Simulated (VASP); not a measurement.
# MnI2 (P-3m1) in VASP: single point with r2SCAN+D4

Aim: the single point of MnI2 with r2SCAN+D4.

Program: VASP 6.6.1. These are calculated values, not measurements. Logs are shortened: lines on timing, memory, paths and dates and some standing lists are left out, and cuts for length are marked.

## Step 1: The cell of the first run

It takes space group P-3m1 (No. 164, trigonal). Conventional cell: a = 4.160 Å, b = 4.160 Å, c = 6.820 Å, α = 90.00°, β = 90.00°, γ = 120.00°. Mn (site symmetry -3m) has 6 I at 2.95 Å within 3.9 Å. I (site symmetry 3m) has 3 Mn at 2.95 Å within 3.9 Å.

## Step 2: Single point, r2SCAN+D4

POSCAR reads:

```
MnI2
1.0
    4.1600000000      0.0000000000      0.0000000000
   -2.0800000000      3.6026660000      0.0000000000
    0.0000000000      0.0000000000     13.6400000000
Mn I
2 4
Direct
    0.0000000000      0.0000000000      0.0000000000
    0.0000000000      0.0000000000      0.5000000000
    0.3333333333      0.6666666667      0.1250000000
    0.6666666667      0.3333333333      0.3750000000
    0.3333333333      0.6666666667      0.6250000000
    0.6666666667      0.3333333333      0.8750000000
```

INCAR.step1 reads:

```
ALGO = Normal ; EDIFF = 1E-4
ENCUT = 520 ; GGA = PE
ISMEAR = -1 ; LASPH = T
LCHARG = F ; LREAL = F
LWAVE = T ; NBANDS = 36
NELM = 60 ; PREC = Accurate
SIGMA = 0.05
```

INCAR.step2 reads:

```
ALGO = Normal ; EDIFF = 1E-7
ENCUT = 520 ; ISIF = 2
ISMEAR = -1 ; ISTART = 1
IVDW = 13 ; LASPH = T
LCHARG = F ; LMIXTAU = T
LREAL = F ; LWAVE = F
METAGGA = R2SCAN ; NBANDS = 36
NELM = 60 ; PREC = Accurate
SIGMA = 0.05 ; VDW_A1 = 0.51559235
VDW_A2 = 5.77342911 ; VDW_S6 = 1.0
VDW_S8 = 0.6018749
```

KPOINTS reads:

```
k-points
0
Gamma
  7 7 2
```

Potentials or basis: VASP PAW PBE potentials, release 64 (Mn_pv, I).

The run is started by

```console
> cat potpaw_PBE.64/Mn_pv/POTCAR potpaw_PBE.64/I/POTCAR > POTCAR
> cp INCAR.step1 INCAR
> mpirun -np 1 vasp_std > vasp.out
> cp INCAR.step2 INCAR
> mpirun -np 1 vasp_std > vasp.out
```

OUTCAR:

```text
EDIFF = 1E-7
   ENCUT = 520
   ISIF = 2
   ISMEAR = -1
   ISTART = 1
   IVDW = 13
   LASPH = T
   LREAL = F
   METAGGA = R2SCAN
   NELM = 60
   PREC = Accurate

 ion  position               nearest neighbor table
   1  0.000  0.000  0.000-   3 2.95   6 2.95   6 2.95   3 2.95   6 2.95   3 2.95
   2  0.000  0.000  0.500-   4 2.95   5 2.95   4 2.95   5 2.95   4 2.95   5 2.95
   3  0.333  0.667  0.125-   1 2.95   1 2.95   1 2.95
   4  0.667  0.333  0.375-   2 2.95   2 2.95   2 2.95
   5  0.333  0.667  0.625-   2 2.95   2 2.95   2 2.95
   6  0.667  0.333  0.875-   1 2.95   1 2.95   1 2.95

  LATTYP: Found a hexagonal cell.
 ALAT       =     4.1600000000
 C/A-ratio  =     3.2788461538

  Lattice vectors:

 A1 = (   4.1600000000,   0.0000000000,   0.0000000000)
 A2 = (  -2.0800000000,   3.6026660000,   0.0000000000)
 A3 = (   0.0000000000,   0.0000000000,  13.6400000000)

Analysis of symmetry for initial positions (statically):
=====================================================================
 Subroutine PRICEL returns following result:

  LATTYP: Found a hexagonal cell.
 ALAT       =     4.1600000000
 C/A-ratio  =     1.6394230769

  Lattice vectors:

 A1 = (   4.1600000000,   0.0000000000,   0.0000000000)
 A2 = (  -2.0800000000,   3.6026660000,   0.0000000000)
 A3 = (   0.0000000000,   0.0000000000,   6.8200000000)

   2 primitive cells build up your supercell.

 Routine SETGRP: Setting up the symmetry group for a
 hexagonal supercell.

 Subroutine GETGRP returns: Found 12 space group operations
 (whereof 12 operations were pure point group operations)
 out of a pool of 24 trial point group operations.

The static configuration has the point symmetry D_3d.

Analysis of symmetry for dynamics (positions and initial velocities):
=====================================================================
 Subroutine PRICEL returns following result:

  LATTYP: Found a hexagonal cell.
 ALAT       =     4.1600000000
 C/A-ratio  =     1.6394230769

  Lattice vectors:

 A1 = (   4.1600000000,   0.0000000000,   0.0000000000)
 A2 = (  -2.0800000000,   3.6026660000,   0.0000000000)
 A3 = (   0.0000000000,   0.0000000000,   6.8200000000)

   2 primitive cells build up your supercell.

 Routine SETGRP: Setting up the symmetry group for a
 hexagonal supercell.

 Subroutine GETGRP returns: Found 12 space group operations
 (whereof 12 operations were pure point group operations)
 out of a pool of 24 trial point group operations.

The dynamic configuration has the point symmetry D_3d.

 Subroutine INISYM returns: Found 12 space group operations
 (whereof 12 operations are pure point group operations),
 and found     2 'primitive' translations

----------------------------------------------------------------------------------------

                                     Primitive cell

  volume of cell :     102.2120

  direct lattice vectors                    reciprocal lattice vectors
     4.160000000  0.000000000  0.000000000     0.240384615  0.138786110  0.000000000
    -2.080000000  3.602666000  0.000000000     0.000000000  0.277572220  0.000000000
     0.000000000  0.000000000  6.820000000     0.000000000  0.000000000  0.146627566

  length of vectors
     4.160000000  4.160000277  6.820000000     0.277572239  0.277572220  0.146627566

  position of ions in fractional coordinates (direct lattice)
     0.000000000  0.000000000  0.000000000
     0.333333333  0.666666667  0.250000000
     0.666666667  0.333333333  0.750000000

  ion indices of the primitive-cell ions
   primitive index   ion index
                 1           1
                 2           3
                 3           6

----------------------------------------------------------------------------------------

 KPOINTS: k-points

Automatic generation of k-mesh.
 Grid dimensions read from file:
 generate k-points for:    7    7    2

 Generating k-lattice:

  Cartesian coordinates                     Fractional coordinates (reciprocal lattice)
     0.034340659  0.019826587  0.000000000     0.142857143  0.000000000  0.000000000
     0.000000000  0.039653174  0.000000000     0.000000000  0.142857143  0.000000000
     0.000000000  0.000000000  0.036656891     0.000000000  0.000000000  0.500000000

  Length of vectors
     0.039653177  0.039653174  0.036656891

  Shift w.r.t. Gamma in fractional coordinates (k-lattice)
     0.000000000  0.000000000  0.000000000

 Subroutine IBZKPT returns following result:
 ===========================================

 Found     16 irreducible k-points:

 Following reciprocal coordinates:
            Coordinates               Weight
  0.000000  0.000000  0.000000      1.000000
  0.142857  0.000000  0.000000      6.000000
  0.285714 -0.000000  0.000000      6.000000
  0.428571  0.000000  0.000000      6.000000
  0.142857  0.142857  0.000000      6.000000
  0.285714  0.142857  0.000000     12.000000
[... 8 lines left out ...]
  0.428571  0.142857  0.500000      6.000000
  0.285714  0.285714  0.500000      6.000000
   k-points           NKPTS =     16   k-points in BZ     NKDIM =     16   number of bands    NBANDS=     36
   number of dos      NEDOS =    301   number of ions     NIONS =      6
   total plane-waves  NPLWV = 110592
   dimension x,y,z NGX =    32 NGY =   32 NGZ =  108
   dimension x,y,z NGXF=    64 NGYF=   64 NGZF=  216
   ions per type =               2   4
   NGX,Y,Z   is equivalent  to a cutoff of  12.79, 12.79, 13.16 a.u.
   NGXF,Y,Z  is equivalent  to a cutoff of  25.58, 25.58, 26.33 a.u.
 SYSTEM =  unknown system
   PREC   = accura    normal or accurate (medium, high low for compatibility)
   ISTART =      1    job   : 0-new  1-cont  2-samecut
   ICHARG =      0    charge: 1-file 2-atom 10-const
   ISPIN  =      1    spin polarized calculation?
   LNONCOLLINEAR =      F non collinear calculations
   LSORBIT =      F    spin-orbit coupling
   LASPH  =      T    aspherical Exc in radial PAW
   ENCUT  =  520.0 eV  38.22 Ry    6.18 a.u.   7.73  7.73 25.36*2*pi/ulx,y,z
   NELM   =     60;   NELMIN=  2; NELMDL=  0     # of ELM steps
   EDIFF  = 0.1E-06   stopping-criterion for ELM
   LREAL  =      F    real-space projection
   EDIFFG = 0.1E-05   stopping-criterion for IOM
   NSW    =      0    number of steps for IOM
   IBRION =     -1    ionic relax: 0-MD 1-quasi-New 2-CG
   NFREE  =      0    steps in history (QN), initial steepest desc. (CG)
   ISIF   =      2    stress and relaxation
   ISYM   =      2    0-nonsym 1-usesym 2-fastsym
   POTIM  = 0.5000    time-step for ionic-motion
   TEBEG  =    0.0;   TEEND  =   0.0 temperature during run
   PSTRESS=    0.0 pullay stress
   NELECT =      54.0000    total number of electrons
   NUPDOWN=      -1.0000    fix difference up-down
   EMIN   =  10.00;   EMAX   =-10.00  energy-range for DOS
   EFERMI =   0.00;   METHOD = LEGACY
   ISMEAR =    -1;   SIGMA  =   0.05  broadening in eV -4-tet -1-fermi 0-gaus
   EFERMI_NEDOS =   21; number of points for ismear=-14 and -15
   IALGO  =     38    algorithm
   IMIX   =      4    mixing-type and parameters
     AMIX     =   0.40;   BMIX     =  1.00
     AMIX_MAG =   1.60;   BMIX_MAG =  1.00
  volume/ion in A,a.u.               =      34.07       229.92
  Fermi-wavevector in a.u.,A,eV,Ry     =   1.050418  1.985002 15.012371  1.103378
  Thomas-Fermi vector in A             =   2.185420
   LORBIT       =      0    0 simple, 1 ext, 2 COOP (PROOUT), +10 PAW based schemes
   METAGGA = R2SCAN    functional components
   LHFCALC =     F    Hartree Fock is set to
   AEXX    =    0.0000 exact exchange contribution
   IVDW    =    13    specifies the selected vdW correction
   LEPSILON=     F    determine dielectric tensor
   LRPA    =     F    only Hartree local field effects (RPA)
 non-spin polarized calculation
  energy-cutoff  :      520.00
  volume of cell :      204.42
 maximum number of plane-waves:      5577
 NGX is ok and might be reduce to    32
   NGX = 15   NGY = 15   NGZ = 51

 number of electron      54.0000019 magnetization

 Free energy of the ion-electron system (eV)
  ---------------------------------------------------
  ext. energy  EPLUGINS =         0.00000000
  ---------------------------------------------------
  free energy    TOTEN  =      -125.09081217 eV

  energy without entropy =     -124.89500321  energy(sigma->0) =     -124.99290769

 E-fermi :   3.4998     XC(G=0):  -9.0422

 val. band max:        3.4956513716   @ k =   0.1429   0.0000   0.0000
 cond. band min:       3.5057235469   @ k =   0.1429   0.1429   0.5000
 fundamental gap:      0.0100721753
 Fermi energy:         3.4998236207

 k-point     1 :       0.0000    0.0000    0.0000
  band No.  band energies     occupation
      1     -45.6157      2.00000
      2     -45.6157      2.00000
      3     -45.5417      2.00000
      4     -45.5417      2.00000
      5     -45.5416      2.00000
      6     -45.5416      2.00000
[... 28 lines left out ...]
     35       8.3058      0.00000
     36       8.3890      0.00000

 k-point     2 :       0.1429    0.0000    0.0000
  band No.  band energies     occupation
      1     -45.6157      2.00000
      2     -45.6157      2.00000
      3     -45.5419      2.00000
      4     -45.5419      2.00000
      5     -45.5417      2.00000
      6     -45.5417      2.00000
[... 28 lines left out ...]
     35       8.8352      0.00000
     36       9.0496      0.00000

 k-point     3 :       0.2857   -0.0000    0.0000
  band No.  band energies     occupation
      1     -45.6156      2.00000
      2     -45.6156      2.00000
      3     -45.5424      2.00000
      4     -45.5424      2.00000
      5     -45.5418      2.00000
      6     -45.5418      2.00000
[... 28 lines left out ...]
     35       8.9157      0.00000
     36       8.9575      0.00000
[... 430 lines left out ...]
 k-point    15 :       0.4286    0.1429    0.5000
  band No.  band energies     occupation
      1     -45.6155      2.00000
      2     -45.6155      2.00000
      3     -45.5428      2.00000
      4     -45.5428      2.00000
      5     -45.5421      2.00000
      6     -45.5421      2.00000
[... 28 lines left out ...]
     35       9.1411      0.00000
     36       9.1411      0.00000

 k-point    16 :       0.2857    0.2857    0.5000
  band No.  band energies     occupation
      1     -45.6155      2.00000
      2     -45.6155      2.00000
      3     -45.5427      2.00000
      4     -45.5427      2.00000
      5     -45.5423      2.00000
      6     -45.5423      2.00000
[... 28 lines left out ...]
     35       9.4135      0.00000
     36       9.4135      0.00000

------------------------ aborting loop because EDIFF is reached ----------------------------------------

  DFT-D4 for vdW energy calculation

  Edisp (eV):   -0.72658

  FORCE on cell =-STRESS in cart. coord.  units (eV):
  Direction    XX          YY          ZZ          XY          YZ          ZX
  --------------------------------------------------------------------------------------
  -------------------------------------------------------------------------------------
  Total      -9.80197    -9.80197   -10.34069    -0.00000     0.00000     0.00000
  in kB     -76.82314   -76.82315   -81.04540    -0.00000     0.00000     0.00000
  external pressure =      -78.23 kB  Pullay stress =        0.00 kB

 VOLUME and BASIS-vectors are now :
 -----------------------------------------------------------------------------
  energy-cutoff  :      520.00
  volume of cell :      204.42
      direct lattice vectors                 reciprocal lattice vectors
     4.160000000  0.000000000  0.000000000     0.240384615  0.138786110  0.000000000
    -2.080000000  3.602666000  0.000000000     0.000000000  0.277572220  0.000000000
     0.000000000  0.000000000 13.640000000     0.000000000  0.000000000  0.073313783

 POSITION                                       TOTAL-FORCE (eV/Angst)
 -----------------------------------------------------------------------------------
      0.00000      0.00000      0.00000         0.000000      0.000000      0.000000
      0.00000      0.00000      6.82000         0.000000      0.000000      0.000000
     -0.00000      2.40178      1.70500        -0.000000      0.000000     -1.542700
      2.08000      1.20089      5.11500        -0.000000      0.000000      1.542700
     -0.00000      2.40178      8.52500         0.000000     -0.000000     -1.542700
      2.08000      1.20089     11.93500        -0.000000     -0.000000      1.542700
 -----------------------------------------------------------------------------------
    total drift:                               -0.000000     -0.000000      0.000000

  FREE ENERGIE OF THE ION-ELECTRON SYSTEM (eV)
  ---------------------------------------------------
  free  energy   TOTEN  =      -125.8173906507 eV

  energy  without entropy=     -125.6215816909  energy(sigma->0) =     -125.71948617
```

It took 6.9 min on 1 thread of Intel Xeon 6975P-C (Granite Rapids), shared host; peak memory 0.42 GiB.

Results:

```yaml
Free_energy: -125.8174 eV
Pressure: -7.8 GPa
Largest_force: 1.543 eV/Å
Band_gap_on_the_k_mesh: zero (bands 27 and 28 overlap by 0.21 eV)
Dispersion_energy_per_atom: -0.121 eV
```

Forces on the atoms (eV/Å):
```
Mn   0.000  0.000  0.000
Mn   0.000  0.000  0.000
I    0.000  0.000 -1.543
I    0.000  0.000  1.543
I    0.000  0.000 -1.543
I    0.000  0.000  1.543
```

Stress tensor (GPa, compression positive):
```
-7.68  0.00  0.00
 0.00 -7.68  0.00
 0.00  0.00 -8.10
```

Levels at points of the mesh, in eV from the Fermi level:
```
           k point  band 25  band 26  band 27  band 28  band 29  band 30  band 31  band 32
(0.00, 0.00, 0.00)    -0.33    -0.33    -0.25    -0.18     1.38     1.38     1.50     1.50
(0.00, 0.00, 0.50)    -0.33    -0.33    -0.20    -0.20     1.44     1.44     1.44     1.44
```

Caveat: the cell stands under tension; the PAW data sets were made with another functional, which shifts forces and pressure a little; spin-orbit coupling is left out, which moves the levels of the heavy elements; the run has no spin polarisation; semilocal functionals often make such compounds metallic where correlation or magnetic order opens a gap, which also shifts bond lengths. Spin polarisation is off, so any magnetic state and its effect on volume and gap are missing.
